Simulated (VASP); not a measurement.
# TiZn3 (Pm-3m) in VASP: notebook

TiZn3 is run at these levels: r2SCAN; tasks: single point.

All numbers are computed with VASP 6.6.1; they aren't measurements. Logs are shortened: lines on timing, memory, paths and dates and some standing lists are left out, and cuts for length are marked.

## (1) The cell of the first run

The structure is cubic, space group Pm-3m (No. 221). The conventional cell has a = 3.767 Å, b = 3.767 Å, c = 3.767 Å, α = 90.00°, β = 90.00°, γ = 90.00°. Ti (site symmetry m-3m) has 12 Zn at 2.66 Å within 3.5 Å. Within 3.5 Å of Zn (site symmetry 4/mmm) lie 4 Ti at 2.66 Å and 8 Zn at 2.66 Å.

## (2) Single point, r2SCAN

POSCAR

```
TiZn3
1.0
    3.7671904171      0.0000000000      0.0000000000
    0.0000000000      3.7671904171      0.0000000000
    0.0000000000      0.0000000000      3.7671904171
Ti Zn
1 3
Direct
    0.0000000000      0.0000000000      0.0000000000
    0.0000000000      0.5000000000      0.5000000000
    0.5000000000      0.0000000000      0.5000000000
    0.5000000000      0.5000000000      0.0000000000
```

INCAR.step1

```
SYSTEM = TiZn3
PREC = Accurate ; ENCUT = 520
ISMEAR = 0 ; SIGMA = 0.1
LREAL = .FALSE. ; LASPH = .TRUE.
NELM = 100 ; NBANDS = 32
GGA = PE ; ALGO = Normal
EDIFF = 1E-4 ; LWAVE = .TRUE.
LCHARG = .FALSE.
```

INCAR.step2

```
SYSTEM = TiZn3
PREC = Accurate ; ENCUT = 520
EDIFF = 1E-6 ; ISMEAR = 0
SIGMA = 0.1 ; LREAL = .FALSE.
LASPH = .TRUE. ; NELM = 100
ALGO = Normal ; ISIF = 2
LWAVE = .FALSE. ; LCHARG = .FALSE.
METAGGA = R2SCAN ; LMIXTAU = .TRUE.
NBANDS = 32 ; ISTART = 1
```

KPOINTS

```
Automatic mesh
0
G
  10 10 10
  0 0 0
```

Potentials or basis: VASP PAW PBE potentials, release 64 (Ti_sv, Zn).

Launch:

```console
$ cat potpaw_PBE.64/Ti_sv/POTCAR potpaw_PBE.64/Zn/POTCAR > POTCAR
$ cp INCAR.step1 INCAR
$ mpirun -np 1 vasp_std > vasp.out
$ cp INCAR.step2 INCAR
$ mpirun -np 1 vasp_std > vasp.out
```

OUTCAR:

```text
SYSTEM = TiZn3
   PREC = Accurate
   ENCUT = 520
   EDIFF = 1E-6
   ISMEAR = 0
   LREAL = .FALSE.
   LASPH = .TRUE.
   NELM = 100
   ISIF = 2
   METAGGA = R2SCAN
   ISTART = 1

 ion  position               nearest neighbor table
   1  0.000  0.000  0.000-   2 2.66   3 2.66   4 2.66   2 2.66   3 2.66   2 2.66   4 2.66   2 2.66
                             3 2.66   4 2.66   3 2.66   4 2.66
   2  0.000  0.500  0.500-   1 2.66   3 2.66   4 2.66   1 2.66   4 2.66   1 2.66   3 2.66   1 2.66
                             3 2.66   4 2.66   4 2.66   3 2.66
   3  0.500  0.000  0.500-   1 2.66   2 2.66   4 2.66   1 2.66   4 2.66   2 2.66   4 2.66   4 2.66
                             1 2.66   2 2.66   1 2.66   2 2.66
   4  0.500  0.500  0.000-   1 2.66   2 2.66   3 2.66   2 2.66   3 2.66   1 2.66   3 2.66   3 2.66
                             1 2.66   2 2.66   2 2.66   1 2.66

  LATTYP: Found a simple cubic cell.
 ALAT       =     3.7671904171

  Lattice vectors:

 A1 = (   3.7671904171,   0.0000000000,   0.0000000000)
 A2 = (   0.0000000000,   3.7671904171,   0.0000000000)
 A3 = (   0.0000000000,   0.0000000000,   3.7671904171)

Analysis of symmetry for initial positions (statically):
=====================================================================
 Subroutine PRICEL returns:
 Original cell was already a primitive cell.

 Routine SETGRP: Setting up the symmetry group for a
 simple cubic supercell.

 Subroutine GETGRP returns: Found 48 space group operations
 (whereof 48 operations were pure point group operations)
 out of a pool of 48 trial point group operations.

The static configuration has the point symmetry O_h .

Analysis of symmetry for dynamics (positions and initial velocities):
=====================================================================
 Subroutine PRICEL returns:
 Original cell was already a primitive cell.

 Routine SETGRP: Setting up the symmetry group for a
 simple cubic supercell.

 Subroutine GETGRP returns: Found 48 space group operations
 (whereof 48 operations were pure point group operations)
 out of a pool of 48 trial point group operations.

The dynamic configuration has the point symmetry O_h .

 Subroutine INISYM returns: Found 48 space group operations
 (whereof 48 operations are pure point group operations),
 and found     1 'primitive' translations

----------------------------------------------------------------------------------------

                                     Primitive cell

  volume of cell :      53.4629
[... 93 lines left out ...]
   EDIFF  = 0.1E-05   stopping-criterion for ELM
   LREAL  =      F    real-space projection
   EDIFFG = 0.1E-04   stopping-criterion for IOM
   NSW    =      0    number of steps for IOM
   IBRION =     -1    ionic relax: 0-MD 1-quasi-New 2-CG
   NFREE  =      0    steps in history (QN), initial steepest desc. (CG)
   ISIF   =      2    stress and relaxation
   ISYM   =      2    0-nonsym 1-usesym 2-fastsym
   POTIM  = 0.5000    time-step for ionic-motion
   TEBEG  =    0.0;   TEEND  =   0.0 temperature during run
   PSTRESS=    0.0 pullay stress
   NELECT =      48.0000    total number of electrons
   NUPDOWN=      -1.0000    fix difference up-down
   EMIN   =  10.00;   EMAX   =-10.00  energy-range for DOS
   EFERMI =   0.00;   METHOD = LEGACY
   ISMEAR =     0;   SIGMA  =   0.10  broadening in eV -4-tet -1-fermi 0-gaus
   EFERMI_NEDOS =   21; number of points for ismear=-14 and -15
   IALGO  =     38    algorithm
   IMIX   =      4    mixing-type and parameters
     AMIX     =   0.40;   BMIX     =  1.00
     AMIX_MAG =   1.60;   BMIX_MAG =  1.00
  volume/ion in A,a.u.               =      13.37        90.20
  Fermi-wavevector in a.u.,A,eV,Ry     =   1.579323  2.984488 33.936490  2.494262
  Thomas-Fermi vector in A             =   2.679720
   LORBIT       =      0    0 simple, 1 ext, 2 COOP (PROOUT), +10 PAW based schemes
   METAGGA = R2SCAN    functional components
   LHFCALC =     F    Hartree Fock is set to
   AEXX    =    0.0000 exact exchange contribution
   IVDW    =     0    specifies the selected vdW correction
   LEPSILON=     F    determine dielectric tensor
   LRPA    =     F    only Hartree local field effects (RPA)
 non-spin polarized calculation
 Gauss-broadening in eV      SIGMA  =   0.10
  energy-cutoff  :      520.00
  volume of cell :       53.46
 maximum number of plane-waves:      1472
   NGX = 15   NGY = 15   NGZ = 15

 number of electron      48.0000078 magnetization

 Free energy of the ion-electron system (eV)
  ---------------------------------------------------
  ext. energy  EPLUGINS =         0.00000000
  ---------------------------------------------------
  free energy    TOTEN  =       -40.34959743 eV

  energy without entropy =      -40.33203565  energy(sigma->0) =      -40.34081654

 E-fermi :   5.2093     XC(G=0): -13.5678

 val. band max:        5.2074464103   @ k =   0.4000   0.4000   0.1000
 cond. band min:       5.2265540363   @ k =   0.5000   0.3000   0.0000
 fundamental gap:      0.0191076260
 Fermi energy:         5.2092690471

 k-point     1 :       0.0000    0.0000    0.0000
  band No.  band energies     occupation
      1     -53.6509      2.00000
      2     -28.8968      2.00000
      3     -28.8968      2.00000
      4     -28.8968      2.00000
      5      -5.2216      2.00000
      6      -3.1223      2.00000
[... 829 lines left out ...]
     31      13.0694      0.00000
     32      13.1268      0.00000

 [... further k-points ...]

------------------------ aborting loop because EDIFF is reached ----------------------------------------

  FORCE on cell =-STRESS in cart. coord.  units (eV):
  Direction    XX          YY          ZZ          XY          YZ          ZX
  --------------------------------------------------------------------------------------
  -------------------------------------------------------------------------------------
  Total        4.2978993      4.2978993      4.2978993      0.0000000      0.0000000      0.0000000
  in kB      128.7994763    128.7994763    128.7994763      0.0000000      0.0000000      0.0000000
  external PRESSURE =     128.7994763 kB  Pullay stress =       0.0000000 kB

 VOLUME and BASIS-vectors are now :
 -----------------------------------------------------------------------------
  energy-cutoff  :      520.00
  volume of cell :       53.46
      direct lattice vectors                 reciprocal lattice vectors
     3.767190417  0.000000000  0.000000000     0.265449815  0.000000000  0.000000000
     0.000000000  3.767190417  0.000000000     0.000000000  0.265449815  0.000000000
     0.000000000  0.000000000  3.767190417     0.000000000  0.000000000  0.265449815

 POSITION                                       TOTAL-FORCE (eV/Angst)
 -----------------------------------------------------------------------------------
      0.00000      0.00000      0.00000         0.000000      0.000000      0.000000
      0.00000      1.88360      1.88360         0.000000      0.000000      0.000000
      1.88360      0.00000      1.88360         0.000000      0.000000      0.000000
      1.88360      1.88360      0.00000         0.000000      0.000000      0.000000
 -----------------------------------------------------------------------------------
    total drift:                                0.000000      0.000000      0.000000

  FREE ENERGIE OF THE ION-ELECTRON SYSTEM (eV)
  ---------------------------------------------------
  free  energy   TOTEN  =       -40.3495974296 eV

  energy  without entropy=      -40.3320356484  energy(sigma->0) =      -40.34081654
```

OUTCAR.step1:

```text
SYSTEM = TiZn3
   PREC = Accurate
   ENCUT = 520
   ISMEAR = 0
   LREAL = .FALSE.
   LASPH = .TRUE.
[... 1072 lines left out ...]
      0.00000      1.88360      1.88360         0.000000      0.000000      0.000000
      1.88360      0.00000      1.88360         0.000000      0.000000      0.000000
      1.88360      1.88360      0.00000         0.000000      0.000000      0.000000
 -----------------------------------------------------------------------------------
    total drift:                                0.000000      0.000000      0.000000

  FREE ENERGIE OF THE ION-ELECTRON SYSTEM (eV)
  ---------------------------------------------------
  free  energy   TOTEN  =       -11.6197737263 eV

  energy  without entropy=      -11.6018354578  energy(sigma->0) =      -11.61080459
```

OSZICAR.step1:

```text
N       E                     dE             d eps       ncg     rms          rms(c)
DAV:   1     0.365281988512E+03    0.36528E+03   -0.23048E+04  3608   0.233E+03
DAV:   2     0.168527931463E+02   -0.34843E+03   -0.33547E+03  3624   0.466E+02
DAV:   3    -0.123457104948E+02   -0.29199E+02   -0.28703E+02  4384   0.139E+02
DAV:   4    -0.132387987667E+02   -0.89309E+00   -0.88946E+00  4352   0.215E+01
DAV:   5    -0.132541182365E+02   -0.15319E-01   -0.15318E-01  4096   0.258E+00    0.121E+01
DAV:   6    -0.118550953386E+02    0.13990E+01   -0.61916E+00  3952   0.298E+01    0.505E+00
DAV:   7    -0.116930669803E+02    0.16203E+00   -0.91436E-01  4272   0.996E+00    0.425E+00
DAV:   8    -0.116293674526E+02    0.63700E-01   -0.21502E-01  4216   0.592E+00    0.138E+00
DAV:   9    -0.116197648316E+02    0.96026E-02   -0.32418E-02  4504   0.184E+00    0.287E-01
DAV:  10    -0.116197646961E+02    0.13554E-06   -0.52809E-03  4080   0.673E-01    0.848E-02
DAV:  11    -0.116197737263E+02   -0.90302E-05   -0.54504E-04  3608   0.177E-01
   1 F= -.11619774E+02 E0= -.11610805E+02  d E =-.179383E-01
```

Run time: 2 min. Hardware: 1 thread of Intel Xeon 6975P-C (Granite Rapids), shared host; peak memory 0.22 GiB.

What came out:

| Item | Value |
| --- | --- |
| Free energy | -40.3496 eV |
| Pressure | 12.9 GPa |
| Band gap on the k mesh | zero (bands 24 and 25 overlap by 2.54 eV) |

Caveat: the cell stands under pressure; the PAW data sets were made with another functional, which shifts forces and pressure a little.

## (3) Single point, r2SCAN

This run uses another cell than the first one, of 14.10 Å³/atom.

POSCAR

```
TiZn3
1.0
    3.8353298866      0.0000000000      0.0000000000
    0.0000000000      3.8353298866      0.0000000000
    0.0000000000      0.0000000000      3.8353298866
Ti Zn
1 3
Direct
    0.0000000000      0.0000000000      0.0000000000
    0.0000000000      0.5000000000      0.5000000000
    0.5000000000      0.0000000000      0.5000000000
    0.5000000000      0.5000000000      0.0000000000
```

INCAR.step1

```
SYSTEM = TiZn3
ALGO = Normal
EDIFF = 1E-4
ENCUT = 520
GGA = PE
ISMEAR = 0
LASPH = .True.
LCHARG = .False.
LREAL = .False.
LWAVE = .True.
NBANDS = 32
NELM = 80
PREC = Accurate
SIGMA = 0.1
```

INCAR.step2

```
SYSTEM = TiZn3
ALGO = Normal
EDIFF = 1E-6
ENCUT = 520
ISIF = 2
ISMEAR = 0
ISTART = 1
LASPH = .True.
LCHARG = .False.
LMIXTAU = .True.
LREAL = .False.
LWAVE = .False.
METAGGA = R2SCAN
NBANDS = 32
NELM = 80
PREC = Accurate
SIGMA = 0.1
```

KPOINTS

```
k-points
0
Gamma
  10 10 10
  0 0 0
```

Potentials or basis: VASP PAW PBE potentials, release 64 (Ti_sv, Zn).

Launch:

```console
$ cat potpaw_PBE.64/Ti_sv/POTCAR potpaw_PBE.64/Zn/POTCAR > POTCAR
$ cp INCAR.step1 INCAR
$ mpirun -np 1 vasp_std > vasp.out
$ cp INCAR.step2 INCAR
$ mpirun -np 1 vasp_std > vasp.out
```

Wall time 2.6 min (1 thread of Intel Xeon 6975P-C (Granite Rapids), shared host); peak memory 0.23 GiB.

Results (log left out):

```yaml
Free_energy: -40.5078 eV
Pressure: 4.7 GPa
Band_gap_on_the_k_mesh: zero (bands 24 and 25 overlap by 2.45 eV)
```

Levels at points of the mesh, in eV from the Fermi level:
```
           k point  band 20  band 21  band 22  band 23  band 24  band 25  band 26  band 27  band 28  band 29
(0.00, 0.00, 0.00)    -6.56    -0.68    -0.68     0.18     0.18     0.18     1.76     1.76     1.76     6.33
(0.50, 0.00, 0.00)    -6.56    -6.53    -0.45    -0.45    -0.39     1.75     1.95     4.34     4.58     4.58
(0.50, 0.50, 0.00)    -5.74    -3.78    -3.78    -3.40     0.29     0.29     2.01     2.52     2.66     6.00
(0.50, 0.50, 0.50)    -2.69    -2.44    -2.44    -2.44    -1.70    -1.70    -1.70     2.24     2.24     4.50
```

Caveat: the cell stands under pressure; the PAW data sets were made with another functional, which shifts forces and pressure a little.

## (4) Single point, r2SCAN

This run uses another cell than the first one, of 14.46 Å³/atom.

POSCAR

```
TiZn3
1.0
    3.8671860436      0.0000000000      0.0000000000
    0.0000000000      3.8671860436      0.0000000000
    0.0000000000      0.0000000000      3.8671860436
Ti Zn
1 3
Direct
    0.0000000000      0.0000000000      0.0000000000
    0.0000000000      0.5000000000      0.5000000000
    0.5000000000      0.0000000000      0.5000000000
    0.5000000000      0.5000000000      0.0000000000
```

INCAR.step1

```
SYSTEM = TiZn3
PREC = Accurate
ENCUT = 520
ISMEAR = 0
SIGMA = 0.1
LREAL = .False.
LASPH = .True.
NELM = 60
NBANDS = 32
GGA = PE
ALGO = Normal
EDIFF = 1E-4
LWAVE = .True.
LCHARG = .False.
```

INCAR.step2

```
SYSTEM = TiZn3
PREC = Accurate
ENCUT = 520
EDIFF = 1E-6
ISMEAR = 0
SIGMA = 0.1
LREAL = .False.
LASPH = .True.
NELM = 60
ALGO = Normal
ISIF = 2
LWAVE = .False.
LCHARG = .False.
METAGGA = R2SCAN
LMIXTAU = .True.
NBANDS = 32
ISTART = 1
```

KPOINTS

```
Automatic mesh
0
Gamma
  10 10 10
  0 0 0
```

Launch:

```console
$ cat potpaw_PBE.64/Ti_sv/POTCAR potpaw_PBE.64/Zn/POTCAR > POTCAR
$ cp INCAR.step1 INCAR
$ mpirun -np 1 vasp_std > vasp.out
$ cp INCAR.step2 INCAR
$ mpirun -np 1 vasp_std > vasp.out
```

It took 2.7 min on 1 thread of Intel Xeon 6975P-C (Granite Rapids), shared host; peak memory 0.22 GiB.

It converged, with:

| Property | Result |
| --- | --- |
| Free energy | -40.5341 eV |
| Pressure | 1.5 GPa |
| Band gap on the k mesh | zero (bands 24 and 25 overlap by 2.41 eV) |

Levels at points of the mesh, in eV from the Fermi level:
| k point | band 20 | band 21 | band 22 | band 23 | band 24 | band 25 | band 26 | band 27 | band 28 | band 29 |
| --- | --- | --- | --- | --- | --- | --- | --- | --- | --- | --- |
| (0.00, 0.00, 0.00) | -6.55 | -0.69 | -0.69 | 0.18 | 0.18 | 0.18 | 1.70 | 1.70 | 1.70 | 6.10 |
| (0.50, 0.00, 0.00) | -6.55 | -6.46 | -0.43 | -0.43 | -0.38 | 1.69 | 1.90 | 4.17 | 4.48 | 4.48 |
| (0.50, 0.50, 0.00) | -5.63 | -3.78 | -3.78 | -3.34 | 0.29 | 0.29 | 1.96 | 2.43 | 2.59 | 5.90 |
| (0.50, 0.50, 0.50) | -2.60 | -2.45 | -2.45 | -2.45 | -1.67 | -1.67 | -1.67 | 2.17 | 2.17 | 4.34 |

Caveat: the PAW data sets were made with another functional, which shifts forces and pressure a little.

## (5) Single point, r2SCAN

This run uses another cell than the first one, of 14.73 Å³/atom.

POSCAR

```
TiZn3
1.0
    3.8910471211      0.0000000000      0.0000000000
    0.0000000000      3.8910471211      0.0000000000
    0.0000000000      0.0000000000      3.8910471211
Ti Zn
1 3
Direct
    0.0000000000      0.0000000000      0.0000000000
    0.0000000000      0.5000000000      0.5000000000
    0.5000000000      0.0000000000      0.5000000000
    0.5000000000      0.5000000000      0.0000000000
```

INCAR.step1

```
ALGO = Normal
EDIFF = 1E-4
ENCUT = 520
GGA = PE
ISMEAR = 0
LASPH = True
LCHARG = False
LREAL = False
LWAVE = True
NBANDS = 32
NELM = 80
PREC = Accurate
SIGMA = 0.1
```

INCAR.step2

```
ALGO = Normal
EDIFF = 1E-6
ENCUT = 520
ISIF = 2
ISMEAR = 0
ISTART = 1
LASPH = True
LCHARG = False
LMIXTAU = True
LREAL = False
LWAVE = False
METAGGA = R2SCAN
NBANDS = 32
NELM = 80
PREC = Accurate
SIGMA = 0.1
```

KPOINTS

```
k-points
0
Gamma
  10 10 10
```

Potentials or basis: VASP PAW PBE potentials, release 64 (Ti_sv, Zn).

Launch:

```console
$ cat potpaw_PBE.64/Ti_sv/POTCAR potpaw_PBE.64/Zn/POTCAR > POTCAR
$ cp INCAR.step1 INCAR
$ mpirun -np 1 vasp_std > vasp.out
$ cp INCAR.step2 INCAR
$ mpirun -np 1 vasp_std > vasp.out
```

OUTCAR:

```text
EDIFF = 1E-6
   ENCUT = 520
   ISIF = 2
   ISMEAR = 0
   ISTART = 1
   LASPH = True
   LREAL = False
   METAGGA = R2SCAN
   NELM = 80
   PREC = Accurate

 ion  position               nearest neighbor table
   1  0.000  0.000  0.000-   2 2.75   3 2.75   4 2.75   2 2.75   3 2.75   2 2.75   4 2.75   2 2.75
                             3 2.75   4 2.75   3 2.75   4 2.75
   2  0.000  0.500  0.500-   1 2.75   3 2.75   4 2.75   1 2.75   4 2.75   1 2.75   3 2.75   1 2.75
                             3 2.75   4 2.75   4 2.75   3 2.75
[... 1046 lines left out ...]
  --------------------------------------------------------------------------------------
  -------------------------------------------------------------------------------------
  Total       -0.2250222     -0.2250222     -0.2250222      0.0000000      0.0000000     -0.0000000
  in kB       -6.1197884     -6.1197884     -6.1197884      0.0000000      0.0000000     -0.0000000
  external PRESSURE =      -6.1197884 kB  Pullay stress =       0.0000000 kB

 VOLUME and BASIS-vectors are now :
 -----------------------------------------------------------------------------
  energy-cutoff  :      520.00
  volume of cell :       58.91
      direct lattice vectors                 reciprocal lattice vectors
     3.891047121  0.000000000  0.000000000     0.257000229  0.000000000  0.000000000
     0.000000000  3.891047121  0.000000000     0.000000000  0.257000229  0.000000000
     0.000000000  0.000000000  3.891047121     0.000000000  0.000000000  0.257000229

 POSITION                                       TOTAL-FORCE (eV/Angst)
 -----------------------------------------------------------------------------------
      0.00000      0.00000      0.00000         0.000000      0.000000      0.000000
      0.00000      1.94552      1.94552         0.000000      0.000000      0.000000
      1.94552      0.00000      1.94552         0.000000      0.000000      0.000000
      1.94552      1.94552      0.00000         0.000000      0.000000      0.000000
 -----------------------------------------------------------------------------------
    total drift:                                0.000000      0.000000     -0.000000

  FREE ENERGIE OF THE ION-ELECTRON SYSTEM (eV)
  ---------------------------------------------------
  free  energy   TOTEN  =       -40.5364533003 eV

  energy  without entropy=      -40.5176175045  energy(sigma->0) =      -40.52703540
```

Run time: 2.9 min. Hardware: 1 thread of Intel Xeon 6975P-C (Granite Rapids), shared host; peak memory 0.23 GiB.

Results:

* Free energy: -40.5365 eV
* Pressure: -0.6 GPa
* Band gap on the k mesh: zero (bands 24 and 25 overlap by 2.38 eV)

Caveat: the PAW data sets were made with another functional, which shifts forces and pressure a little.

## (6) Overview

| cell | gap on the mesh (eV) | pressure (GPa) |
| --- | --- | --- |
| a = 3.767 Å, 4 atoms | none | 12.9 |
| a = 3.835 Å, 4 atoms | none | 4.7 |
| a = 3.867 Å, 4 atoms | none | 1.5 |
| a = 3.891 Å, 4 atoms | none | -0.6 |

Alike in all rows: task single point; level r2SCAN; potentials or basis VASP PAW PBE potentials, release 64 (Ti_sv, Zn); no spin polarisation; k mesh 10 × 10 × 10; cutoff (eV) 520; smearing gaussian 0.1 eV.

Caveats: the PAW data sets were made with another functional, which shifts forces and pressure a little; the cell stands under pressure (at least some runs).

Total energies depend on the potentials used, so only differences within one code and one set of settings carry meaning.

The gap in the log of VASP goes by the Fermi energy; the results here count the filled bands.